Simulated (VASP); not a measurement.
**Lattice of CrB2 across functionals and dispersion corrections**

Aim: relax CrB2 at several levels and hold each cell against experiment. The levels: LDA, PBEsol, r2SCAN, r2SCAN + rVV10, optB88-vdW, SCAN, BLYP + D3(BJ) and HSE06. The start is a cell from a database of measured crystal structures.

Main program and level: VASP 6.6.1; LDA, DFT+U (Cr d 4 eV), spin-polarised from a ferromagnetic start (one magnetic atom a cell); plane waves and PAW (Cr_pv, B), in the first sound run; inputs show where later runs differ.

### Step 1. Set-up

It takes space group P6/mmm (No. 191, hexagonal). The conventional cell has a = 2.970 Å, b = 2.970 Å, c = 3.070 Å, α = 90.00°, β = 90.00°, γ = 120.00°. Cr has 12 B at 2.30 Å nearest. B has 3 B at 1.71 Å and 6 Cr at 2.30 Å nearest. Farther neighbours are not listed.

Structure file:

```
Cr B
1.0
     2.97000    0.00000    0.00000
    -1.48500    2.57210    0.00000
     0.00000    0.00000    3.07000
Cr B
1 2
Direct
  0.00000 0.00000 0.00000
  0.33333 0.66667 0.50000
  0.66667 0.33333 0.50000
```

### Step 2. Magnetic order: ferromagnetic

The properties of a magnet depend on its order, so a few collinear patterns are compared first on the cell as listed, beginning with all moments parallel. LDA, the lowest rung, knows the local density alone. A Hubbard U penalises fractional filling of the localised shell, which semilocal functionals favour.

The input, INCAR:

```
SYSTEM = CrB2
PREC = Accurate
ENCUT = 420
EDIFF = 1E-06
NELM = 100
ISMEAR = -1
SIGMA = 0.05
LREAL = .FALSE.
ALGO = Normal
GGA = CA
NBANDS = 18
ISPIN = 2
MAGMOM = 3 0 0
LDAU = .TRUE.
LDAUTYPE = 2
LDAUL = 2 -1
LDAUU = 4 0
LDAUJ = 0 0
LDAUPRINT = 1
LASPH = .TRUE.
LMAXMIX = 4
LORBIT = 11
LWAVE = .FALSE.
LCHARG = .FALSE.
KPAR = 8
ISIF = 2
```

The input, POSCAR:

```
CrB2
1.0
    2.9700000000      0.0000000000      0.0000000000
   -1.4850000000      2.5720954492      0.0000000000
    0.0000000000      0.0000000000      3.0700000000
Cr B
1 2
Direct
    0.0000000000      0.0000000000      0.0000000000
    0.3333333333      0.6666666667      0.5000000000
    0.6666666667      0.3333333333      0.5000000000
```

The input, KPOINTS:

```
Automatic mesh
0
Gamma
9 9 7
0 0 0
```

The projector-augmented-wave data sets are Cr_pv and B (PBE family, release 64).

The run is started by

```
$ mpirun -np 8 vasp_std
```

Output:

```text
[banner, memory and clock lines left out]
running    8 mpi-ranks, on    1 nodes
 distrk:  each k-point on    1 cores,    8 groups
 distr:  one band on    1 cores,    1 groups

 POSCAR found type information on POSCAR CrB
 POSCAR found :  2 types and       3 ions
|                                                                             |
|           W    W    AA    RRRRR   N    N  II  N    N   GGGG   !!!           |
|           W    W   A  A   R    R  NN   N  II  NN   N  G    G  !!!           |
|           W    W  A    A  R    R  N N  N  II  N N  N  G       !!!           |
|           W WW W  AAAAAA  RRRRR   N  N N  II  N  N N  G  GGG   !            |
|           WW  WW  A    A  R   R   N   NN  II  N   NN  G    G                |
|           W    W  A    A  R    R  N    N  II  N    N   GGGG   !!!           |
|                                                                             |
|     For optimal performance we recommend to set                             |
|       NCORE = 2 up to number-of-cores-per-socket                            |
|     NCORE specifies how many cores store one orbital (NPAR=cpu/NCORE).      |
|     This setting can greatly improve the performance of VASP for DFT.       |
|     The default, NCORE=1 might be grossly inefficient on modern             |
|     multi-core architectures or massively parallel machines. Do your        |
|     Unfortunately you need to use the default for GW and RPA                |
|     calculations (for HF NCORE is supported but not extensively tested      |
|     yet).                                                                   |
|                                                                             |

|                                                                             |
|               ----> ADVICE to this user running VASP <----                  |
|                                                                             |
|     You enforced a specific xc type in the INCAR file but a different       |
|     [... a line on the potential file left out ...]
|     I HOPE YOU KNOW WHAT YOU ARE DOING!                                     |
|                                                                             |

 LDA part: xc-table for (Slater(with rela. corr.)+CA(PZ))
 , standard interpolation
 POSCAR, INCAR and KPOINTS ok, starting setup
 FFT: planning ... GRIDC
 FFT: planning ... GRID_SOFT
 FFT: planning ... GRID
 WAVECAR not read
 entering main loop
       N       E                     dE             d eps       ncg     rms          rms(c)
DAV:   1     0.110748972564E+03    0.11075E+03   -0.81240E+03  3456   0.893E+02
DAV:   2    -0.238116581667E+02   -0.13456E+03   -0.12874E+03  3578   0.277E+02
DAV:   3    -0.276700378853E+02   -0.38584E+01   -0.37835E+01  4306   0.509E+01
DAV:   4    -0.276977319099E+02   -0.27694E-01   -0.27656E-01  4010   0.423E+00
DAV:   5    -0.276979345493E+02   -0.20264E-03   -0.20245E-03  4108   0.362E-01    0.248E+01
DAV:   6    -0.253591366982E+02    0.23388E+01   -0.46997E+01  3944   0.712E+01    0.203E+01
DAV:   7    -0.222150567842E+02    0.31441E+01   -0.12810E+01  3702   0.480E+01    0.646E+00
DAV:   8    -0.223845149518E+02   -0.16946E+00   -0.52250E-01  3630   0.545E+00    0.336E+00
DAV:   9    -0.224530329553E+02   -0.68518E-01   -0.18872E-01  4354   0.372E+00    0.153E+00
DAV:  10    -0.224552276924E+02   -0.21947E-02   -0.51942E-02  3762   0.229E+00    0.109E+00
DAV:  11    -0.224620718498E+02   -0.68442E-02   -0.67971E-03  4006   0.839E-01    0.428E-01
DAV:  12    -0.224641173772E+02   -0.20455E-02   -0.25403E-03  3874   0.426E-01    0.154E-01
DAV:  13    -0.224642184231E+02   -0.10105E-03   -0.79556E-04  3886   0.285E-01    0.101E-01
DAV:  14    -0.224642655169E+02   -0.47094E-04   -0.67735E-05  3728   0.874E-02    0.606E-02
DAV:  15    -0.224643229007E+02   -0.57384E-04   -0.46714E-05  4052   0.598E-02    0.245E-02
DAV:  16    -0.224643334567E+02   -0.10556E-04   -0.17915E-05  4002   0.393E-02    0.769E-03
DAV:  17    -0.224643341118E+02   -0.65517E-06   -0.16192E-06  2696   0.107E-02
   1 F= -.22464334E+02 E0= -.22460021E+02  d E =-.862563E-02  mag=     2.3800
```

It took 7.6 s on 8 MPI ranks of AMD EPYC 7R43, shared host; peak memory 0.86 GiB.

The logs omit lines about the potential files and the build; timing stands in the text.

From OUTCAR (step 2):

```text
ion  position               nearest neighbor table
   1  0.000  0.000  0.000-   2 2.30   3 2.30   2 2.30   3 2.30   2 2.30   2 2.30   3 2.30   3 2.30
                             3 2.30   3 2.30   2 2.30   2 2.30
   2  0.333  0.667  0.500-   3 1.71   3 1.71   3 1.71   1 2.30   1 2.30   1 2.30   1 2.30   1 2.30
                             1 2.30
   3  0.667  0.333  0.500-   2 1.71   2 1.71   2 1.71   1 2.30   1 2.30   1 2.30   1 2.30   1 2.30
                             1 2.30

  LATTYP: Found a hexagonal cell.
 ALAT       =     2.9700000000
 C/A-ratio  =     1.0336700337

 Subroutine GETGRP returns: Found 24 space group operations
 (whereof 24 operations were pure point group operations)

The static configuration has the point symmetry D_6h.

 Found     48 irreducible k-points:

   k-points           NKPTS =     48   k-points in BZ     NKDIM =     48   number of bands    NBANDS=     18

   dimension x,y,z NGX =    20 NGY =   20 NGZ =   24
   dimension x,y,z NGXF=    40 NGYF=   40 NGZF=   48

   ENCUT  =  420.0 eV  30.87 Ry    5.56 a.u.   4.96  4.96  5.13*2*pi/ulx,y,z

   NELECT =      18.0000    total number of electrons

 k-points in reciprocal lattice and weights: Automatic mesh
   0.00000000  0.00000000  0.00000000       0.002
   0.11111111 -0.00000000  0.00000000       0.011
   0.22222222 -0.00000000  0.00000000       0.011
   0.33333333  0.00000000  0.00000000       0.011
   0.44444444 -0.00000000  0.00000000       0.011
   0.11111111  0.11111111  0.00000000       0.011
   0.22222222  0.11111111  0.00000000       0.021
   0.33333333  0.11111111  0.00000000       0.021
   0.44444444  0.11111111  0.00000000       0.011
[...]
0.33333333  0.22222222  0.42857143       0.042
   0.33333333  0.33333333  0.42857143       0.007

atom =   1  type =  1  l = 2

 onsite density matrix

spin component  1

  0.7956 -0.0000  0.0000 -0.0000  0.0000
 -0.0000  0.4794  0.0000  0.0000 -0.0000
  0.0000  0.0000  0.9272  0.0000 -0.0000
 -0.0000  0.0000  0.0000  0.4794  0.0000
  0.0000 -0.0000 -0.0000  0.0000  0.7956

spin component  2

  0.1777  0.0000 -0.0000 -0.0000 -0.0000
  0.0000  0.2103 -0.0000 -0.0000  0.0000
 -0.0000 -0.0000  0.1281 -0.0000 -0.0000
 -0.0000 -0.0000 -0.0000  0.2103  0.0000
 -0.0000  0.0000 -0.0000  0.0000  0.1777

 occupancies and eigenvectors

  o =  0.1281  v =  0.0000  0.0000  0.0000  0.0000  0.0000 -0.0000  0.0000 -1.0000 -0.0000 -0.0000      0.0000  0.0000  0.0000  0.0000  0.0000  0.0000  0.0000  0.0000  0.0000  0.0000
  o =  0.1777  v =  0.0000  0.0000  0.0000  0.0000  0.0000  0.3922  0.0000 -0.0000 -0.0000  0.9199      0.0000  0.0000  0.0000  0.0000  0.0000  0.0000  0.0000  0.0000  0.0000  0.0000
  o =  0.1777  v =  0.0000  0.0000  0.0000  0.0000  0.0000  0.9199 -0.0000  0.0000  0.0000 -0.3922      0.0000  0.0000  0.0000  0.0000  0.0000  0.0000  0.0000  0.0000  0.0000  0.0000
  o =  0.2103  v =  0.0000  0.0000  0.0000  0.0000  0.0000  0.0000  1.0000 -0.0000  0.0000 -0.0000      0.0000  0.0000  0.0000  0.0000  0.0000  0.0000  0.0000  0.0000  0.0000  0.0000
  o =  0.2103  v =  0.0000  0.0000  0.0000  0.0000  0.0000  0.0000  0.0000  0.0000 -1.0000 -0.0000      0.0000  0.0000  0.0000  0.0000  0.0000  0.0000  0.0000  0.0000  0.0000  0.0000
  o =  0.4794  v =  0.0000  1.0000 -0.0000  0.0000  0.0000  0.0000  0.0000  0.0000  0.0000  0.0000      0.0000  0.0000  0.0000  0.0000  0.0000  0.0000  0.0000  0.0000  0.0000  0.0000
  o =  0.4794  v =  0.0000 -0.0000 -0.0000  1.0000  0.0000  0.0000  0.0000  0.0000  0.0000  0.0000      0.0000  0.0000  0.0000  0.0000  0.0000  0.0000  0.0000  0.0000  0.0000  0.0000
  o =  0.7956  v =  1.0000  0.0000  0.0000  0.0000  0.0000  0.0000  0.0000  0.0000  0.0000  0.0000      0.0000  0.0000  0.0000  0.0000  0.0000  0.0000  0.0000  0.0000  0.0000  0.0000
  o =  0.7956  v =  0.0000  0.0000 -0.0000  0.0000 -1.0000  0.0000  0.0000  0.0000  0.0000  0.0000      0.0000  0.0000  0.0000  0.0000  0.0000  0.0000  0.0000  0.0000  0.0000  0.0000
  o =  0.9272  v =  0.0000  0.0000  1.0000  0.0000 -0.0000  0.0000  0.0000  0.0000  0.0000  0.0000      0.0000  0.0000  0.0000  0.0000  0.0000  0.0000  0.0000  0.0000  0.0000  0.0000

 average (electrostatic) potential at core
       1 -66.0160       2 -22.4368       3 -22.4368

 E-fermi :   9.7098

 spin component 1
 k-point     1 :       0.0000    0.0000    0.0000
  band No.  band energies     occupation
    ...
      6       5.4992      1.00000
      7       5.4992      1.00000
      8       7.3662      1.00000
      9       9.2408      0.99992
     10       9.2408      0.99992
     11      11.6179      0.00000
     12      11.6179      0.00000
     13      15.3389      0.00000
     14      15.3389      0.00000
     15      15.7088      0.00000
    ...

 k-point     2 :       0.1111   -0.0000    0.0000
  band No.  band energies     occupation
    ...
      5       4.8589      1.00000
      6       5.1185      1.00000
      7       5.5900      1.00000
      8       6.9640      1.00000
      9       9.1978      0.99996
     10       9.9020      0.02096
     11      10.7428      0.00000
     12      10.8515      0.00000
     13      15.7091      0.00000
     14      15.9621      0.00000
    ...

 k-point     3 :       0.2222   -0.0000    0.0000
  band No.  band energies     occupation
    ...
      6       5.0810      1.00000
      7       5.8097      1.00000
      8       6.4016      1.00000
      9       9.0907      1.00000
     10       9.5342      0.97103
     11       9.7369      0.36770
     12      11.1738      0.00000
     13      15.7101      0.00000
     14      16.5549      0.00000
     15      17.5894      0.00000
    ...

 k-point     4 :       0.3333    0.0000    0.0000
  band No.  band energies     occupation
    ...
      7       6.0239      1.00000
      8       6.0256      1.00000
      9       8.9717      1.00000
     10       8.9865      1.00000
     11       8.9979      1.00000
     12      12.4875      0.00000
     13      15.7119      0.00000
     14      16.5460      0.00000
     15      16.8578      0.00000
     16      17.5737      0.00000
    ...

 k-point     5 :       0.4444   -0.0000    0.0000
  band No.  band energies     occupation
    ...
      7       5.8523      1.00000
      8       6.1245      1.00000
      9       8.6688      1.00000
     10       8.8957      1.00000
     11       8.9884      1.00000
     12      13.3979      0.00000
     13      15.7139      0.00000
     14      15.7420      0.00000
     15      17.0135      0.00000
     16      17.5251      0.00000
    ...

 k-point     6 :       0.1111    0.1111    0.0000
  band No.  band energies     occupation
    ...
      5       4.4224      1.00000
      6       4.8708      1.00000
      7       5.7749      1.00000
      8       6.5512      1.00000
      9       9.0707      1.00000
     10       9.8966      0.02329
     11       9.9025      0.02073
     12      10.8546      0.00000
     13      15.7098      0.00000
     14      17.0195      0.00000
    ...

  Total        0.2538216      0.2538216      0.3307028      0.0000000     -0.0000000      0.0000000
  in kB       17.3403292     17.3403292     22.5926159      0.0000000     -0.0000000      0.0000000
  external PRESSURE =      19.0910915 kB  Pullay stress =       0.0000000 kB

  energy-cutoff  :      420.00
  volume of cell :       23.45
      direct lattice vectors                 reciprocal lattice vectors
     2.970000000  0.000000000  0.000000000     0.336700337  0.194394030  0.000000000
    -1.485000000  2.572095449  0.000000000     0.000000000  0.388788060  0.000000000
     0.000000000  0.000000000  3.070000000     0.000000000  0.000000000  0.325732899

 POSITION                                       TOTAL-FORCE (eV/Angst)
 -----------------------------------------------------------------------------------
      0.00000      0.00000      0.00000        -0.000000     -0.000000      0.000000
     -0.00000      1.71473      1.53500        -0.000000      0.000000      0.000000
      1.48500      0.85737      1.53500         0.000000     -0.000000      0.000000
 -----------------------------------------------------------------------------------
    total drift:                               -0.000000      0.000000      0.000000

  FREE ENERGIE OF THE ION-ELECTRON SYSTEM (eV)
  ---------------------------------------------------
  free  energy   TOTEN  =       -22.4643341118 eV

  energy  without entropy=      -22.4557084835  energy(sigma->0) =      -22.46002130

 total charge
# of ion       s       p       d       tot
------------------------------------------
    1        0.270   6.364   4.343  10.977
    2        0.680   1.362   0.000   2.042
    3        0.680   1.362   0.000   2.042
--------------------------------------------------
tot          1.630   9.089   4.343  15.062

 magnetization (x)
# of ion       s       p       d       tot
------------------------------------------
    1        0.009   0.006   2.567   2.582
    2       -0.018  -0.080   0.000  -0.098
    3       -0.018  -0.080   0.000  -0.098
--------------------------------------------------
tot         -0.027  -0.154   2.567   2.386

[... 6 further parts left out ...]
```

A U on the itinerant d states of such a compound is hard to justify; it moves the bands at the Fermi level and favours large moments. The PAW data sets were made with PBE, though LDA sets exist; this is a small mismatch.

This step gave:

| Item | Value |
| --- | --- |
| SCF cycles | 17 |
| electrons | 18 |
| bands | 18 |
| irreducible k-points | 48 |
| symmetry operations | 24 |
| free energy (TOTEN) | -22.46 eV |
| energy at zero smearing | -22.46 eV |
| Fermi energy | 9.710 eV |
| pressure | 1.909 GPa |
| moment of the cell, from the last line of the log | 2.38 μB |
| metallic | yes |

Spin moment in the PAW sphere by atom:

```csv
atom,spin moment in the PAW sphere (μB)
Cr1,2.58
B2,-0.10
B3,-0.10
```

The run ends ferromagnetic with a largest moment of 2.58 μB, and the mesh shows no gap.

[end of part 1 of 8]

[Lines on the potential files, build, host, timing and source positions are cut from VASP's logs without a mark.]

[Logs are printed without paths, hosts, clocks, repeated set-up lines and the standing remarks that a program may print on its own settings, such as how far it seeks lower states.]

[Hosts, paths, dates, database ids (printed as entryN), source tags and the programs' standing remarks are cut or masked in the printed files.]

[A measured line is paired with the nearest computed mode of its activity, which favours agreement.]

[In band tables of VASP the shares of atoms and orbitals are scaled to a sum of 1 inside the atoms' spheres.]
